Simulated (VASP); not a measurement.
# GdPd3 (Pm-3m) in VASP: single point with r2SCAN

Aim: the single point of GdPd3 with r2SCAN.

Program: VASP 6.6.1. These are calculated values, not measurements. Logs are shortened: lines on timing, memory, paths and dates and some standing lists are left out, and cuts for length are marked.

## Step 1: The cell of the first run

The structure is cubic, space group Pm-3m (No. 221). The conventional cell has a = 4.115 Å, b = 4.115 Å, c = 4.115 Å, α = 90.00°, β = 90.00°, γ = 90.00°. Gd (site symmetry m-3m) has 12 Pd at 2.91 Å within 3.8 Å. Pd (site symmetry 4/mmm) has 4 Gd at 2.91 Å and 8 Pd at 2.91 Å within 3.8 Å.

## Step 2: Single point, r2SCAN, collinear spin, ferromagnetic start

POSCAR

```
GdPd3
1.0
    4.1147734720      0.0000000000      0.0000000000
    0.0000000000      4.1147734720      0.0000000000
    0.0000000000      0.0000000000      4.1147734720
Gd Pd
1 3
Direct
    0.0000000000      0.0000000000      0.0000000000
    0.0000000000      0.5000000000      0.5000000000
    0.5000000000      0.0000000000      0.5000000000
    0.5000000000      0.5000000000      0.0000000000
```

INCAR.step1

```
SYSTEM = GdPd3
ALGO = Normal ; EDIFF = 1E-4
ENCUT = 520 ; GGA = PE
ISMEAR = -1 ; ISPIN = 2
LASPH = .TRUE. ; LCHARG = .FALSE.
LMAXMIX = 6 ; LREAL = .FALSE.
LWAVE = .TRUE. ; MAGMOM = 7 0 0 0
NBANDS = 36 ; NELM = 150
PREC = Accurate ; SIGMA = 0.15
```

INCAR.step2

```
SYSTEM = GdPd3
ALGO = Normal ; EDIFF = 1E-6
ENCUT = 520 ; ISIF = 2
ISMEAR = -1 ; ISPIN = 2
ISTART = 1 ; LASPH = .TRUE.
LCHARG = .FALSE. ; LMAXMIX = 6
LMIXTAU = .TRUE. ; LORBIT = 11
LREAL = .FALSE. ; LWAVE = .FALSE.
MAGMOM = 7 0 0 0 ; METAGGA = R2SCAN
NBANDS = 36 ; NELM = 150
PREC = Accurate ; SIGMA = 0.15
```

KPOINTS

```
k-points
0
G
  6 6 6
  0 0 0
```

Potentials or basis: VASP PAW PBE potentials, release 64 (Gd, Pd).

The run is started by

```sh
cat potpaw_PBE.64/Gd/POTCAR potpaw_PBE.64/Pd/POTCAR > POTCAR
cp INCAR.step1 INCAR
mpirun -np 1 vasp_std > vasp.out
cp INCAR.step2 INCAR
mpirun -np 1 vasp_std > vasp.out
```

OUTCAR:

```text
SYSTEM = GdPd3
   EDIFF = 1E-6
   ENCUT = 520
   ISIF = 2
   ISMEAR = -1
   ISPIN = 2
   ISTART = 1
   LASPH = .TRUE.
   LORBIT = 11
   LREAL = .FALSE.
   METAGGA = R2SCAN
   NELM = 150
   PREC = Accurate

 ion  position               nearest neighbor table
   1  0.000  0.000  0.000-   2 2.91   3 2.91   4 2.91   2 2.91   3 2.91   2 2.91   4 2.91   2 2.91
                             3 2.91   4 2.91   3 2.91   4 2.91
   2  0.000  0.500  0.500-   1 2.91   3 2.91   4 2.91   1 2.91   4 2.91   1 2.91   3 2.91   1 2.91
                             3 2.91   4 2.91   4 2.91   3 2.91
   3  0.500  0.000  0.500-   1 2.91   2 2.91   4 2.91   1 2.91   4 2.91   2 2.91   4 2.91   4 2.91
                             1 2.91   2 2.91   1 2.91   2 2.91
   4  0.500  0.500  0.000-   1 2.91   2 2.91   3 2.91   2 2.91   3 2.91   1 2.91   3 2.91   3 2.91
                             1 2.91   2 2.91   2 2.91   1 2.91

  LATTYP: Found a simple cubic cell.
 ALAT       =     4.1147734720

  Lattice vectors:

 A1 = (   4.1147734720,   0.0000000000,   0.0000000000)
 A2 = (   0.0000000000,   4.1147734720,   0.0000000000)
 A3 = (   0.0000000000,   0.0000000000,   4.1147734720)

Analysis of symmetry for initial positions (statically):
=====================================================================
 Subroutine PRICEL returns:
 Original cell was already a primitive cell.

 Routine SETGRP: Setting up the symmetry group for a
 simple cubic supercell.

 Subroutine GETGRP returns: Found 48 space group operations
 (whereof 48 operations were pure point group operations)
 out of a pool of 48 trial point group operations.

The static configuration has the point symmetry O_h .

Analysis of symmetry for dynamics (positions and initial velocities):
=====================================================================
 Subroutine PRICEL returns:
 Original cell was already a primitive cell.

 Routine SETGRP: Setting up the symmetry group for a
 simple cubic supercell.

 Subroutine GETGRP returns: Found 48 space group operations
 (whereof 48 operations were pure point group operations)
 out of a pool of 48 trial point group operations.

The dynamic configuration has the point symmetry O_h .

Analysis of structural, dynamic, and magnetic symmetry:
=====================================================================
 Subroutine PRICEL returns:
 Original cell was already a primitive cell.

[... 132 lines left out ...]
   LHFCALC =     F    Hartree Fock is set to
   AEXX    =    0.0000 exact exchange contribution
   IVDW    =     0    specifies the selected vdW correction
   LEPSILON=     F    determine dielectric tensor
   LRPA    =     F    only Hartree local field effects (RPA)
 spin polarized calculation
  energy-cutoff  :      520.00
  volume of cell :       69.67
 maximum number of plane-waves:      1924
 NGX is ok and might be reduce to    32
   NGX = 15   NGY = 15   NGZ = 15

 number of electron      48.0000010 magnetization       7.1735451

 Free energy of the ion-electron system (eV)
  ---------------------------------------------------
  ext. energy  EPLUGINS =         0.00000000
  ---------------------------------------------------
  free energy    TOTEN  =      -113.39826171 eV

  energy without entropy =     -113.26551978  energy(sigma->0) =     -113.33189075

 E-fermi :   7.5247     XC(G=0): -13.3317

 val. band max:        7.4740764414   @ k =   0.3333   0.1667   0.1667
 cond. band min:       7.5332926366   @ k =   0.3333   0.1667   0.0000
 fundamental gap:      0.0592161952
 Fermi energy:         7.5247259098

 spin component 1

 k-point     1 :       0.0000    0.0000    0.0000
  band No.  band energies     occupation
      1     -38.6605      1.00000
      2     -15.3822      1.00000
      3     -15.3822      1.00000
      4     -15.3822      1.00000
      5       1.0255      1.00000
      6       2.4431      1.00000
[... 769 lines left out ...]
     35      13.1765      0.00000
     36      17.5368      0.00000
 Fermi energy:         7.5247259098

 spin component 2

 k-point     1 :       0.0000    0.0000    0.0000
  band No.  band energies     occupation
      1     -34.9183      1.00000
      2     -12.8410      1.00000
      3     -12.8410      1.00000
      4     -12.8410      1.00000
      5       1.3289      1.00000
      6       2.5867      1.00000
[... 769 lines left out ...]
     35      14.4377      0.00000
     36      18.7384      0.00000

------------------------ aborting loop because EDIFF is reached ----------------------------------------

  FORCE on cell =-STRESS in cart. coord.  units (eV):
  Direction    XX          YY          ZZ          XY          YZ          ZX
  --------------------------------------------------------------------------------------
  -------------------------------------------------------------------------------------
  Total        0.1688521      0.1688521      0.1688521      0.0000000      0.0000000      0.0000000
  in kB        3.8831055      3.8831055      3.8831055      0.0000000      0.0000000      0.0000000
  external PRESSURE =       3.8831055 kB  Pullay stress =       0.0000000 kB

 VOLUME and BASIS-vectors are now :
 -----------------------------------------------------------------------------
  energy-cutoff  :      520.00
  volume of cell :       69.67
      direct lattice vectors                 reciprocal lattice vectors
     4.114773472  0.000000000  0.000000000     0.243026744  0.000000000  0.000000000
     0.000000000  4.114773472  0.000000000     0.000000000  0.243026744  0.000000000
     0.000000000  0.000000000  4.114773472     0.000000000  0.000000000  0.243026744

 POSITION                                       TOTAL-FORCE (eV/Angst)
 -----------------------------------------------------------------------------------
      0.00000      0.00000      0.00000         0.000000      0.000000      0.000000
      0.00000      2.05739      2.05739         0.000000      0.000000      0.000000
      2.05739      0.00000      2.05739         0.000000      0.000000      0.000000
      2.05739      2.05739      0.00000         0.000000      0.000000      0.000000
 -----------------------------------------------------------------------------------
    total drift:                                0.000000     -0.000000     -0.000000

  FREE ENERGIE OF THE ION-ELECTRON SYSTEM (eV)
  ---------------------------------------------------
  free  energy   TOTEN  =      -113.3982617148 eV

  energy  without entropy=     -113.2655197840  energy(sigma->0) =     -113.33189075

 total charge

# of ion       s       p       d       f       tot
--------------------------------------------------
    1        2.071   5.640   0.570   6.995  15.276
    2        0.532   0.374   8.598   0.000   9.503
    3        0.532   0.374   8.598   0.000   9.503
    4        0.532   0.374   8.598   0.000   9.503
--------------------------------------------------
tot          3.667   6.761  26.364   6.995  43.786

 magnetization (x)

# of ion       s       p       d       f       tot
--------------------------------------------------
    1        0.002  -0.123   0.090   6.848   6.817
    2        0.003   0.020  -0.024   0.000  -0.001
    3        0.003   0.020  -0.024   0.000  -0.001
    4        0.003   0.020  -0.024   0.000  -0.001
--------------------------------------------------
tot          0.011  -0.062   0.017   6.848   6.814
```

OUTCAR.step1:

```text
SYSTEM = GdPd3
   EDIFF = 1E-4
   ENCUT = 520
   GGA = PE
   ISMEAR = -1
   ISPIN = 2
[... 1805 lines left out ...]
      0.00000      2.05739      2.05739         0.000000      0.000000      0.000000
      2.05739      0.00000      2.05739         0.000000      0.000000      0.000000
      2.05739      2.05739      0.00000         0.000000      0.000000      0.000000
 -----------------------------------------------------------------------------------
    total drift:                                0.000000     -0.000000     -0.000000

  FREE ENERGIE OF THE ION-ELECTRON SYSTEM (eV)
  ---------------------------------------------------
  free  energy   TOTEN  =       -30.7430801740 eV

  energy  without entropy=      -30.5931046548  energy(sigma->0) =      -30.66809241
```

OSZICAR.step1:

```text
N       E                     dE             d eps       ncg     rms          rms(c)
DAV:   1     0.317648521411E+03    0.31765E+03   -0.19877E+04  4384   0.651E+03
DAV:   2     0.108236195739E+02   -0.30682E+03   -0.27006E+03  4496   0.705E+02
DAV:   3    -0.261180455955E+02   -0.36942E+02   -0.35485E+02  4400   0.140E+02
DAV:   4    -0.290768207919E+02   -0.29588E+01   -0.29232E+01  5696   0.305E+01
DAV:   5    -0.292458555966E+02   -0.16903E+00   -0.16888E+00  4820   0.758E+00    0.507E+01
DAV:   6    -0.321374312968E+02   -0.28916E+01   -0.16344E+01  3948   0.168E+02    0.870E+01
DAV:   7    -0.309253950394E+02    0.12120E+01   -0.16484E+00  4768   0.529E+01    0.388E+01
DAV:   8    -0.313506012514E+02   -0.42521E+00   -0.21536E+00  4360   0.106E+02    0.423E+01
DAV:   9    -0.309014317672E+02    0.44917E+00   -0.47067E+00  4044   0.103E+02    0.101E+01
DAV:  10    -0.308299588877E+02    0.71473E-01   -0.31555E-01  4968   0.212E+01    0.144E+01
DAV:  11    -0.308110789221E+02    0.18880E-01   -0.58249E-02  5120   0.117E+01    0.116E+01
DAV:  12    -0.308248172824E+02   -0.13738E-01   -0.23516E-02  5024   0.385E+00    0.147E+01
DAV:  13    -0.307728749816E+02    0.51942E-01   -0.47743E-02  3724   0.199E+01    0.987E+00
DAV:  14    -0.307519654567E+02    0.20910E-01   -0.34507E-02  4588   0.143E+01    0.580E+00
DAV:  15    -0.307408145261E+02    0.11151E-01   -0.48123E-02  3960   0.183E+01    0.924E-01
DAV:  16    -0.307429235525E+02   -0.21090E-02   -0.19599E-02  5128   0.220E+00    0.251E+00
DAV:  17    -0.307430564191E+02   -0.13287E-03   -0.13129E-03  3116   0.133E-01    0.225E+00
DAV:  18    -0.307430801740E+02   -0.23755E-04   -0.12164E-04  2352   0.627E-01
   1 F= -.30743080E+02 E0= -.30668092E+02  d E =-.149976E+00  mag=     7.0790
```

It took 2.6 min on 1 thread of Intel Xeon 6975P-C (Granite Rapids), shared host; peak memory 0.27 GiB.

Results:

* Free energy: -113.3983 eV
* Pressure: 0.4 GPa
* Net moment: 7.17 μB per cell
* Site moments: Gd +6.82; Pd -0.00 μB
* Valence electrons inside the program's atomic spheres: Gd 15.28; Pd 9.50

Levels at points of the mesh, in eV from the Fermi level:
Spin up:
| k point | band 25 | band 26 | band 27 | band 28 | band 29 | band 30 | band 31 | band 32 |
| --- | --- | --- | --- | --- | --- | --- | --- | --- |
| (0.00, 0.00, 0.00) | -0.20 | -0.20 | -0.20 | 3.52 | 3.52 | 3.82 | 3.82 | 3.82 |
| (0.50, 0.00, 0.00) | -1.71 | -1.57 | -1.04 | -0.20 | 2.06 | 2.06 | 2.71 | 4.34 |
| (0.50, 0.50, 0.00) | -1.94 | -1.68 | -1.46 | -1.03 | 2.04 | 2.04 | 2.88 | 2.88 |
| (0.50, 0.50, 0.50) | -0.53 | -0.53 | 0.94 | 2.06 | 2.06 | 2.06 | 2.56 | 2.56 |
Spin down:
| k point | band 16 | band 17 | band 18 | band 19 | band 20 | band 21 | band 22 | band 23 | band 24 | band 25 |
| --- | --- | --- | --- | --- | --- | --- | --- | --- | --- | --- |
| (0.00, 0.00, 0.00) | -1.20 | -0.71 | -0.23 | -0.23 | -0.23 | 2.27 | 2.27 | 2.27 | 2.38 | 2.38 |
| (0.50, 0.00, 0.00) | -1.88 | -1.88 | -1.72 | -1.51 | -1.10 | -0.22 | 2.51 | 2.51 | 2.51 | 2.59 |
| (0.50, 0.50, 0.00) | -2.26 | -2.00 | -2.00 | -1.96 | -1.49 | -0.48 | 2.08 | 2.08 | 2.55 | 2.55 |
| (0.50, 0.50, 0.50) | -2.16 | -0.56 | -0.56 | -0.56 | 0.63 | 2.13 | 2.13 | 2.13 | 2.49 | 2.49 |

Caveat: the PAW data sets were made with another functional, which shifts forces and pressure a little; spin-orbit coupling is left out, which moves the levels of the heavy elements; semilocal functionals describe open f shells poorly, which spoils levels, moments and volumes. The state reached can hang on the start; a lower one may exist.
